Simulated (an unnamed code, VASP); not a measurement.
# AlN in two plane-wave programs

Wanted: the spread between two codes on one cell, functional and k mesh. The structure shown comes from an earlier run, which isn't shown and may have moved the atoms alone.

Calculated with the unnamed code; plane waves, with VASP 6.6.1 beside it; LDA.

## Step 1: The structure

Symmetry: P6_3mc, No. 186, hexagonal system. The conventional cell has a = 3.111 Å, b = 3.111 Å, c = 4.988 Å, α = 90.00°, β = 90.00°, γ = 120.00°. Nearest to Al lie 4 N at 1.89 to 1.90 Å. Nearest to N lie 4 Al at 1.89 to 1.90 Å. Farther neighbours and most contacts between anions are not listed.

Structure file:

```
Al N
1.0
     3.11072    0.00000    0.00000
    -1.55536    2.69396    0.00000
     0.00000    0.00000    4.98830
Al N
2 2
Direct
  0.33333 0.66667 0.99928
  0.66667 0.33333 0.49928
  0.33333 0.66667 0.38072
  0.66667 0.33333 0.88072
```

## Step 2: unnamed code: elastic constants, LDA

Unnamed-code runs on norm-conserving files, of PseudoDojo where its log says so.

Elastic constants are differences of stresses under small strains, so they test the stress and the mesh.

Contents of input.yaml:

```yaml
crystal:
  lattice:
    - [3.110720837, 0.0, 0.0]
    - [-1.5553604182, 2.693963269, 0.0]
    - [0.0, 0.0, 4.9883016391]
  atoms:
    - { symbol: Al, position: [0.3333333333, 0.6666666667, -0.000720213] }
    - { symbol: Al, position: [0.6666666667, 0.3333333333, 0.499279787] }
    - { symbol: "N", position: [0.3333333333, 0.6666666667, 0.380720213] }
    - { symbol: "N", position: [0.6666666667, 0.3333333333, 0.880720213] }
kpoints:
  mp_grid: { grid: [9, 9, 4] }
hamiltonian:
  xc: lda
  pseudopotentials: { kind: nc, accuracy: standard }
scf:
  occupations: { method: fixed }
output:
  forces: true
  stress: true
  eigenvalues: true
basis:
  ecutwfc: 1387.781
elastic:
  mode: relaxed_ion
```

The run is started by

```
dft run input.yaml --threads 8 --pin off --max-ram 16384MiB --backend cpu --events-out ev --progress --plain --runs-dir out
```

The program printed:

```text
Engine: dft, aarch64-unknown-linux-gnu
Pseudopotentials: kind: nc
Pseudopotential: Al, nc, valence charge 3, recommended cutoff 598.650497 eV (normal), Al.nc.paw (PseudoDojo's, or run here from an input of PseudoDojo's; its table is named by hamiltonian.pseudopotentials.accuracy)
Pseudopotential: N, nc, valence charge 5, recommended cutoff 1142.878222 eV (normal), N.nc.paw (PseudoDojo's, or run here from an input of PseudoDojo's; its table is named by hamiltonian.pseudopotentials.accuracy)
Functional definition: SPW92
  exchange = slater_x
  correlation = pw_c
Crystal: 4 atoms, lattice volume = 41.803 Å³
Basis set: ecut = 1387.781 eV, 4915 PW (Γ)
Bands: 12, of which v1, the nominal top of the filled ones, is band 8 counted from 1 (7 counted from 0)
Symmetry: 12 space group operations
Space group: P63mc (ITA 186), of the structure as read, at distance tolerance 3.5e-5 Å
k-points: 36 of 324 (time reversal used)
Non-local potential: Al, projectors of the file, l = 0: 2, l = 1: 2, l = 2: 2
Non-local potential: N, projectors of the file, l = 0: 2, l = 1: 2
Initial density: superposition of atomic densities (chi_scale 0.1, normalization cell, long waves kept (reshape's long-wave potential 0.00 eV rms))
Initial wavefunctions: pseudopotential atomic-orbital guess
Functional: x = slater, c = lda
SCF iter   1: F=—  HF=-702.055590 eV  |F-HF|=—  |Δ(HF+E_count)|=         —  Δρ=1.44e-1  dr2=1.02e1  ethr=3.10e-3  ⟨swp⟩=5.1  Hψ=2477  notcnv=0  defer=71
preconditioner: auto → none  [insulator: Δε(μ)=5.656 eV  Ē_g=14.246 eV  n_scr=2 (ndim 8)  ℏωp=23.0 eV  f_vac=0.000  ε∞_Penn≈3.6]
SCF iter   2: F=—  HF=-699.410711 eV  |F-HF|=—  |Δ(HF+E_count)|=    2.64e0  Δρ=7.63e-2  dr2=1.47e0  ethr=3.10e-3  ⟨swp⟩=4.8  Hψ=1537  notcnv=0  defer=70
SCF iter   3: F=—  HF=-698.992800 eV  |F-HF|=—  |Δ(HF+E_count)|=   4.18e-1  Δρ=2.12e-2  dr2=9.60e-2  ethr=3.10e-3  ⟨swp⟩=2.3  Hψ=1032  notcnv=0  defer=70
SCF iter   4: F=—  HF=-698.969644 eV  |F-HF|=—  |Δ(HF+E_count)|=   2.32e-2  Δρ=1.28e-3  dr2=2.17e-4  ethr=6.00e-4  ⟨swp⟩=2.0  Hψ=517  notcnv=0  defer=72
SCF iter   5: F=—  HF=-698.969531 eV  |F-HF|=—  |Δ(HF+E_count)|=   1.12e-4  Δρ=1.63e-4  dr2=5.23e-6  ethr=1.36e-6  ⟨swp⟩=2.0  Hψ=726  notcnv=0  defer=72
SCF iter   6: F=—  HF=-698.969530 eV  |F-HF|=—  |Δ(HF+E_count)|=   1.35e-6  Δρ=1.53e-5  dr2=4.28e-8  ethr=3.27e-8  ⟨swp⟩=2.3  Hψ=645  notcnv=0  defer=36
SCF iter   7: F=—  HF=-698.969557 eV  |F-HF|=—  |Δ(HF+E_count)|=   2.71e-5  Δρ=1.79e-6  dr2=8.83e-10  ethr=2.67e-10  ⟨swp⟩=2.3  Hψ=718  notcnv=0  defer=2
SCF iter   8: F=—  HF=-698.969557 eV  |F-HF|=—  |Δ(HF+E_count)|=  3.29e-10  Δρ=2.61e-7  dr2=9.79e-12  ethr=5.52e-12  ⟨swp⟩=2.1  Hψ=702  notcnv=0  defer=2
SCF iter   9: F=—  HF=-698.969557 eV  |F-HF|=—  |Δ(HF+E_count)|=  1.71e-12  Δρ=4.13e-8  dr2=2.17e-13  ethr=6.12e-14 (applied; sched 1.00e-12)  ⟨swp⟩=2.6  Hψ=708  notcnv=0  defer=2
SCF iter  10: F=-698.969557 eV  HF=-698.969557 eV  |F-HF|=1.14e-13  |Δ(HF+E_count)|=  1.14e-13  Δρ=1.40e-9  dr2=3.48e-16  ethr=1.00e-12  ⟨swp⟩=6.9  Hψ=2569  notcnv=0
SCF 1 converged in 10 iterations: F = -698.969557 eV  dr2 = 3.48e-16
Crystal: 4 atoms, lattice volume = 41.636 Å³
Basis set: ecut = 1387.781 eV, 4903 PW (Γ)
Symmetry: 4 space group operations
k-points: 75 of 324 (time reversal used)
Initial density: handed on by an earlier stage of this run
Initial wavefunctions: pseudopotential atomic-orbital guess (no wavefunctions were taken with the density)
iter 1 solved again at ethr=2.42e-5 eV; its pass at ethr=3.10e-3 eV (dr2=3.87e-3 eV) is discarded
SCF iter   1: F=—  HF=-698.976203 eV  |F-HF|=—  |Δ(HF+E_count)|=         —  Δρ=3.63e-3  dr2=3.97e-3  ethr=2.42e-5  ⟨swp⟩=1.5  Hψ=6939  notcnv=0  defer=150
preconditioner: auto → none  [insulator: Δε(μ)=4.253 eV  Ē_g=12.996 eV  n_scr=2 (ndim 8)  ℏωp=23.0 eV  f_vac=0.000  ε∞_Penn≈4.1]
SCF iter   2: F=—  HF=-698.974908 eV  |F-HF|=—  |Δ(HF+E_count)|=   1.29e-3  Δρ=1.23e-3  dr2=5.50e-4  ethr=2.42e-5  ⟨swp⟩=2.1  Hψ=1563  notcnv=0  defer=150
SCF iter   3: F=—  HF=-698.974734 eV  |F-HF|=—  |Δ(HF+E_count)|=   1.74e-4  Δρ=5.19e-4  dr2=6.14e-5  ethr=3.44e-6  ⟨swp⟩=2.0  Hψ=1466  notcnv=0  defer=141
SCF iter   4: F=—  HF=-698.974707 eV  |F-HF|=—  |Δ(HF+E_count)|=   2.64e-5  Δρ=1.40e-4  dr2=4.40e-6  ethr=3.83e-7  ⟨swp⟩=2.3  Hψ=1500  notcnv=0  defer=1
SCF iter   5: F=—  HF=-698.974707 eV  |F-HF|=—  |Δ(HF+E_count)|=   3.62e-7  Δρ=2.11e-5  dr2=8.37e-8  ethr=2.75e-8  ⟨swp⟩=2.0  Hψ=1500  notcnv=0  defer=1
SCF iter   6: F=—  HF=-698.974734 eV  |F-HF|=—  |Δ(HF+E_count)|=   2.74e-5  Δρ=1.83e-6  dr2=4.99e-10  ethr=5.23e-10  ⟨swp⟩=2.0  Hψ=1500  notcnv=0  defer=1
SCF iter   7: F=—  HF=-698.974734 eV  |F-HF|=—  |Δ(HF+E_count)|=  1.82e-10  Δρ=1.31e-7  dr2=1.69e-12  ethr=3.12e-12  ⟨swp⟩=2.1  Hψ=1505  notcnv=0  defer=1
SCF iter   8: F=-698.974734 eV  HF=-698.974734 eV  |F-HF|=1.14e-13  |Δ(HF+E_count)|=  6.82e-13  Δρ=1.05e-8  dr2=3.24e-14  ethr=1.00e-12  ⟨swp⟩=5.0  Hψ=3600  notcnv=0
[...]
SCF iter   5: F=—  HF=-698.969296 eV  |F-HF|=—  |Δ(HF+E_count)|=  7.80e-10  Δρ=4.95e-6  dr2=9.14e-9  ethr=6.82e-11  ⟨swp⟩=2.0  Hψ=1876  notcnv=0  defer=3
SCF iter   6: F=—  HF=-698.969296 eV  |F-HF|=—  |Δ(HF+E_count)|=   2.68e-9  Δρ=5.65e-7  dr2=4.72e-11  ethr=5.71e-11  ⟨swp⟩=2.1  Hψ=1715  notcnv=0  defer=3
[...]
relax step   2: F+E_penalty+E_count = -698.96932147 eV  Δ(F+E_penalty+E_count) = -2.544e-5 eV  max|allowed force component| = 8.233e-5 eV/Å  Δτ_max = 0.0007 Å  (8 SCF iters, accepted)
[...]
relax step   3: F+E_penalty+E_count = -698.96932147 eV  Δ(F+E_penalty+E_count) = -4.618e-10 eV  max|allowed force component| = 6.073e-6 eV/Å  Δτ_max = 0.0000 Å  (5 SCF iters, accepted)
iter 1 solved again at ethr=1.00e-12 eV; its pass at ethr=3.10e-3 eV (dr2=3.73e-12 eV) is discarded
SCF iter   1: F=—  HF=-698.969321 eV  |F-HF|=—  |Δ(HF+E_count)|=         —  Δρ=1.42e-8  dr2=5.22e-14  ethr=1.00e-12  ⟨swp⟩=2.1  Hψ=6847  notcnv=0
SCF iter   2: F=-698.969321 eV  HF=-698.969321 eV  |F-HF|=2.27e-13  |Δ(HF+E_count)|=  4.55e-13  Δρ=7.56e-9  dr2=1.54e-14  ethr=1.00e-12  ⟨swp⟩=5.0  Hψ=4157  notcnv=0
SCF 54 converged in 2 iterations: F = -698.969321 eV  dr2 = 1.54e-14
SCF converged after 10 iterations
Free energy (F): -698.969557 eV
Harris-Foulkes:  -698.969557 eV  (|F-HF|=1.14e-13)
Internal energy: -698.969557 eV  (E = F + TS)
E sigma→0 (E₀):  -698.969557 eV
Fermi energy:    6.809009 eV
--- Per-component energies (eV) ---
  E_band       = 25.759263
  E_kinetic    = 446.136789
  E_local      = -436.215091  (includes V_loc(G=0)·N_el)
  E_nonlocal   = -38.957804
  E_hartree    = 152.833694
  E_xc         = -231.090302
  E_vxc        = -250.872019  (∫ρ·V_xc dr)
  E_ewald      = -591.676843
  E_smearing   = -0.000000  (= −TS)
  E_closure    = 0.000000  (closes the sum)
  Σ components = -698.969557   (vs F -698.969557, Δ=0.00e0)
--- Forces (eV/Å), atoms counted from 1 ---
  atom   1  Al    -0.00000000    -0.00000000     0.00004754
  atom   2  Al     0.00000000     0.00000000     0.00004754
  atom   3  N      0.00000000     0.00000000    -0.00004753
  atom   4  N     -0.00000000    -0.00000000    -0.00004753
  max |Σ_I F_I| component: 2.66e-8 eV/Å
--- Stress (GPa, compression-positive) ---
       -5.841846       0.000000       0.000000
        0.000000      -5.841846       0.000000
        0.000000       0.000000      -5.842144
  P = ⅓ Tr σ = -5.8419 GPa (-58.419 kbar)
--- Band table (eV; the first three rows and the last of 36) ---
  k-point 0: bands = [... 4 lower, 5.9550, 6.6072, 6.6072, 6.8090, 11.0486, 13.3820, 17.2692, 17.8073]
  k-point 1: bands = [... 4 lower, 6.0457, 6.0457, 6.5070, 6.5070, 11.9820, 13.5112, 16.9325, 17.7823]
  k-point 2: bands = [... 4 lower, 6.2716, 6.2716, 6.2716, 6.2716, 13.2395, 13.2395, 16.9557, 16.9557]
  k-point 35: bands = [... 4 lower, 2.9174, 2.9174, 6.0056, 6.0056, 14.1172, 14.1172, 14.5324, 14.5324]
--- Elastic constants: 3 strain directions × 4 members + reference (group order 12) ---
  dense FFT box of the reference and of every strained cell: 40×40×64
  strains applied: 11, 33, 23; error gains: componentwise 1.00 (the most a stress slope's error grows in a printed constant), spectral 1.41 (1 for all six strains in a standard setting)
  C = ∂σ_k/∂η_j (tension-positive GPa; Voigt order 11 22 33 23 13 12):
       374.437    117.596     87.605      0.000      0.000      0.000
       117.596    374.437     87.605     -0.000     -0.000      0.000
        87.601     87.601    355.288      0.000      0.000      0.000
        -0.000     -0.000      0.000    115.962      0.000     -0.000
         0.000     -0.000     -0.000      0.000    115.962      0.000
        -0.000     -0.000     -0.000      0.000      0.000    128.420
  reference stress σ⁰ (GPa):      5.842      5.842      5.842     -0.000     -0.000     -0.000
  C* (energy form; C + prestress term) asymmetry max|C*_kj − C*_jk| = 2.899e-3 GPa — a small one proves nothing (zero by symmetry where the batch's group is 432, −43m or m−3m); a large one is finite-difference/SCF noise where every solve meets its electron count
  moduli (Voigt/Reuss/Hill, GPa): K = 187.75/187.12/187.44   G = 126.16/125.36/125.76   E = 308.32   ν = 0.226
  mechanically stable: yes (min eigenvalue of sym C = 115.96 GPa)
  strain η (Voigt 11):  stress-route row diagonal C_11 = 374.44 GPa, energy-path curvature d²(F+E_count+ΔE)/dδ²/Ω₀ = 374.44 GPa
    cells at ±δ against ±2δ: C11 374.44 and 374.45 GPa, apart by 0.00 % of the column's largest entry
         δ    σ_11 (GPa)             F (eV)   n_scf  n_hpsi   n_pw
    -4.000e-3       4.3296        -698.9748674       2    9183   4930   relax 5 steps, max|allowed force component| 1.22e-5 eV/Å
    -2.000e-3       5.0895        -698.9724096       2    9321   4946   relax 3 steps, max|allowed force component| 3.03e-6 eV/Å
     2.000e-3       6.5872        -698.9663149       2    9326   4978   relax 3 steps, max|allowed force component| 1.63e-5 eV/Å
     4.000e-3       7.3253        -698.9626845       2    9243   4978   relax 5 steps, max|allowed force component| 1.85e-5 eV/Å
  strain η (Voigt 33):  stress-route row diagonal C_33 = 355.29 GPa, energy-path curvature d²(F+E_count+ΔE)/dδ²/Ω₀ = 355.28 GPa
    cells at ±δ against ±2δ: C33 355.27 and 355.20 GPa, apart by 0.02 % of the column's largest entry
         δ    σ_33 (GPa)             F (eV)   n_scf  n_hpsi   n_pw
    -4.000e-3       4.4208        -698.9749126       2    4471   4962   relax 4 steps, max|allowed force component| 1.38e-5 eV/Å
    -2.000e-3       5.1312        -698.9724206       2    4425   4962   relax 2 steps, max|allowed force component| 1.53e-6 eV/Å
     2.000e-3       6.5523        -698.9663242       2    4484   4962   relax 3 steps, max|allowed force component| 2.22e-6 eV/Å
     4.000e-3       7.2624        -698.9627199       2    4395   4962   relax 3 steps, max|allowed force component| 6.66e-6 eV/Å
  strain η (Voigt 23):  stress-route row diagonal C_44 = 115.96 GPa, energy-path curvature d²(F+E_count+ΔE)/dδ²/Ω₀ = 113.04 GPa
    cells at ±δ against ±2δ: C44 115.96 and 115.96 GPa, apart by 0.00 % of the column's largest entry
         δ    σ_23 (GPa)             F (eV)   n_scf  n_hpsi   n_pw
    -4.000e-3      -0.4638        -698.9693215       2   11731   4954   relax 4 steps, max|allowed force component| 1.16e-5 eV/Å
    -2.000e-3      -0.2319        -698.9694983       2   11763   4954   relax 2 steps, max|allowed force component| 2.69e-5 eV/Å
     2.000e-3       0.2319        -698.9694983       2   11680   4954   relax 4 steps, max|allowed force component| 1.13e-5 eV/Å
     4.000e-3       0.4638        -698.9693215       2   11841   4954   relax 3 steps, max|allowed force component| 6.07e-6 eV/Å
```

Wall time 2.4 min (8 threads of Arm Neoverse N1, shared host); peak memory 0.64 GiB.

[end of part 1 of 2]

[Lines on the potential files, build, host, timing and source positions are cut from VASP's logs without a mark.]

[Logs are printed without paths, hosts, clocks, repeated set-up lines and the standing remarks that a program may print on its own settings, such as how far it seeks lower states.]

[Hosts, paths, dates, database ids (printed as entryN), source tags and the programs' standing remarks are cut or masked in the printed files.]

[VASP runs that did not converge can be left out without a line of their own.]
